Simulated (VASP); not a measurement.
## A VASP 6.6.1 single-point calculation on CsGeBr3

INCAR

```
SIGMA = 0.02
NELM = 120
LASPH = .TRUE.
IBRION = -1
METAGGA = SCAN
ENCUT = 700
ISMEAR = -1
EDIFF = 1E-7
LREAL = .FALSE.
LWAVE = .FALSE.
LCHARG = .FALSE.
NBANDS = 30
NSW = 0
PREC = Accurate
ISIF = 2
```

KPOINTS

```
KPOINTS created by Atomic Simulation Environment
0
Gamma
4 4 4
0 0 0
```

POSCAR

```
Cs Ge Br
 1.0000000000000000
     3.9788867884919084    2.2972113584108493    3.3919451218627197
    -3.9788867884919084    2.2972113584108493    3.3919451218627197
     0.0000000000000000   -4.5944227168216987    3.3919451218627197
 Cs  Ge  Br
   1   1   3
Cartesian
  0.0000000000000000 -0.0000000000000000  0.0112133622303219
 -0.0000000000000001  0.0000000000000001  4.8315939889344932
 -1.8831738983809512 -1.0872509571611193  3.5347035782718645
 -0.0000000000000001  2.1745019143222390  3.5347035782718645
  1.8831738983809510 -1.0872509571611191  3.5347035782718645
```

The recommended PBE PAW datasets give the neutral cell 44 valence electrons.

Command

```
mpirun -np 1 vasp_std
```

OSZICAR

```
N       E                     dE             d eps       ncg     rms          rms(c)
DAV:   1     0.317498891897E+03    0.31750E+03   -0.23067E+04  1012   0.229E+03
DAV:   2    -0.662164045247E+02   -0.38372E+03   -0.36511E+03   932   0.576E+02
DAV:   3    -0.126107330355E+03   -0.59891E+02   -0.59396E+02   922   0.150E+02
DAV:   4    -0.128851815086E+03   -0.27445E+01   -0.27366E+01   984   0.399E+01
DAV:   5    -0.128907444234E+03   -0.55629E-01   -0.55609E-01   942   0.523E+00    0.473E+00
DAV:   6    -0.121038279641E+03    0.78692E+01   -0.12767E+00   900   0.103E+01    0.352E+00
DAV:   7    -0.121025064645E+03    0.13215E-01   -0.61736E-01   956   0.464E+00    0.979E-01
DAV:   8    -0.121032890251E+03   -0.78256E-02   -0.52590E-02   912   0.144E+00    0.571E-01
DAV:   9    -0.121038819810E+03   -0.59296E-02   -0.11726E-02   970   0.101E+00    0.135E-01
DAV:  10    -0.121039936236E+03   -0.11164E-02   -0.24764E-03  1044   0.386E-01    0.826E-02
DAV:  11    -0.121040135050E+03   -0.19881E-03   -0.63978E-04   894   0.206E-01    0.256E-02
DAV:  12    -0.121040143898E+03   -0.88483E-05   -0.68048E-05   900   0.645E-02    0.980E-03
DAV:  13    -0.121040144936E+03   -0.10385E-05   -0.12394E-05   948   0.256E-02    0.297E-03
DAV:  14    -0.121040143705E+03    0.12317E-05   -0.95583E-07   998   0.758E-03    0.135E-03
DAV:  15    -0.121040143645E+03    0.59661E-07   -0.16732E-07   782   0.429E-03
   1 F= -.12104014E+03 E0= -.12104014E+03  d E =-.934607E-11
```

From OUTCAR

```
k-points           NKPTS =     13   k-points in BZ     NKDIM =     13   number of bands    NBANDS=     30

   NELECT =      44.0000    total number of electrons

   dimension x,y,z NGX =    50 NGY =   50 NGZ =   50
   dimension x,y,z NGXF=   100 NGYF=  100 NGZF=  100

  energy-cutoff  :      700.00
  volume of cell :      186.02
      direct lattice vectors                 reciprocal lattice vectors
     3.978886788  2.297211358  3.391945122     0.125663289  0.072551734  0.098272030
    -3.978886788  2.297211358  3.391945122    -0.125663289  0.072551734  0.098272030
     0.000000000 -4.594422717  3.391945122     0.000000000 -0.145103467  0.098272030

 k-points in reciprocal lattice and weights: KPOINTS created by Atomic Simulation Env
   0.00000000  0.00000000  0.00000000       0.016
   0.25000000 -0.00000000  0.00000000       0.094
   0.50000000 -0.00000000  0.00000000       0.047
   0.25000000  0.25000000  0.00000000       0.094
   0.50000000  0.25000000  0.00000000       0.188
  -0.25000000  0.25000000  0.00000000       0.094
   0.50000000  0.50000000  0.00000000       0.047
   0.25000000  0.25000000  0.25000000       0.031
   ...

 E-fermi :   1.3449

 k-point     1 :       0.0000    0.0000    0.0000
  band No.  band energies     occupation
      1     -24.5432      2.00000
      2     -24.5432      2.00000
      3     -24.5155      2.00000
      4     -24.5155      2.00000
      5     -24.5082      2.00000
      6     -21.2156      2.00000
      7     -14.9933      2.00000
      8     -14.2816      2.00000
      9     -14.2816      2.00000
     10      -7.5995      2.00000
     11      -7.5993      2.00000
     12      -7.5993      2.00000
     13      -6.6505      2.00000
     14      -3.9180      2.00000
     15      -3.9180      2.00000
     16      -3.2084      2.00000
     17      -1.6714      2.00000
     18      -1.6714      2.00000
     19      -1.4817      2.00000
     20      -1.3715      2.00000
     21      -1.3715      2.00000
     22      -1.3067      2.00000
     23       4.4823      0.00000
     24       5.2684      0.00000
     25       5.2684      0.00000
     26       5.5021      0.00000
     27       5.8852      0.00000
     28       5.8852      0.00000
     29       6.7892      0.00000
     30       6.7894      0.00000

 k-point     2 :       0.2500   -0.0000    0.0000
  band No.  band energies     occupation
      1     -24.5432      2.00000
      2     -24.5428      2.00000
      3     -24.5155      2.00000
      4     -24.5155      2.00000
      5     -24.5082      2.00000
      6     -21.2146      2.00000
      7     -14.9354      2.00000
      8     -14.3478      2.00000
      9     -14.2802      2.00000
     10      -7.5934      2.00000
     11      -7.5892      2.00000
     12      -7.5820      2.00000
     13      -6.9396      2.00000
     14      -3.8745      2.00000
     15      -3.8118      2.00000
     16      -2.6869      2.00000
     17      -1.7941      2.00000
     18      -1.7133      2.00000
     19      -1.5848      2.00000
     20      -1.5413      2.00000
     21      -1.4319      2.00000
     22      -1.1369      2.00000
     23       4.8480      0.00000
     24       5.1315      0.00000
     25       5.6919      0.00000
     26       5.7320      0.00000
     27       5.7958      0.00000
     28       6.1546      0.00000
     29       6.5539      0.00000
     30       7.0571      0.00000

 ...

  Total       -0.2232829     -0.2232829     -0.3103462      0.0000000      0.0000000      0.0000000
  in kB       -1.9231067     -1.9231067     -2.6729717      0.0000000      0.0000000      0.0000000
  external PRESSURE =      -2.1730617 kB  Pullay stress =       0.0000000 kB

 POSITION                                       TOTAL-FORCE (eV/Angst)
 -----------------------------------------------------------------------------------
      0.00000      0.00000      0.01121         0.000000     -0.000000      0.005581
      0.00000      0.00000      4.83159         0.000000     -0.000000      0.078514
     -1.88317     -1.08725      3.53470        -0.059085     -0.034113     -0.028032
      0.00000      2.17450      3.53470         0.000000      0.068226     -0.028032
      1.88317     -1.08725      3.53470         0.059085     -0.034113     -0.028032
 -----------------------------------------------------------------------------------
    total drift:                               -0.000000     -0.000000      0.001449

  FREE ENERGIE OF THE ION-ELECTRON SYSTEM (eV)
  ---------------------------------------------------
  free  energy   TOTEN  =      -121.0401436451 eV

  energy  without entropy=     -121.0401436451  energy(sigma->0) =     -121.04014365
```

It converged. Results: gap between bands v and c on the k mesh 1.64 eV; least direct gap on the k mesh 1.64 eV; pressure -0.2 GPa; largest force 0.08 eV/Å. Band v is the last that the valence electrons fill when counted band by band, and c is the next.

On sound settings PBE gives a gap of 1.35 eV on its mesh and a pressure of 0.9 GPa for the intended cell.

The run took about 4 min on one core of a shared host (Intel Xeon Platinum 8488C) and held 0.43 GiB at most.
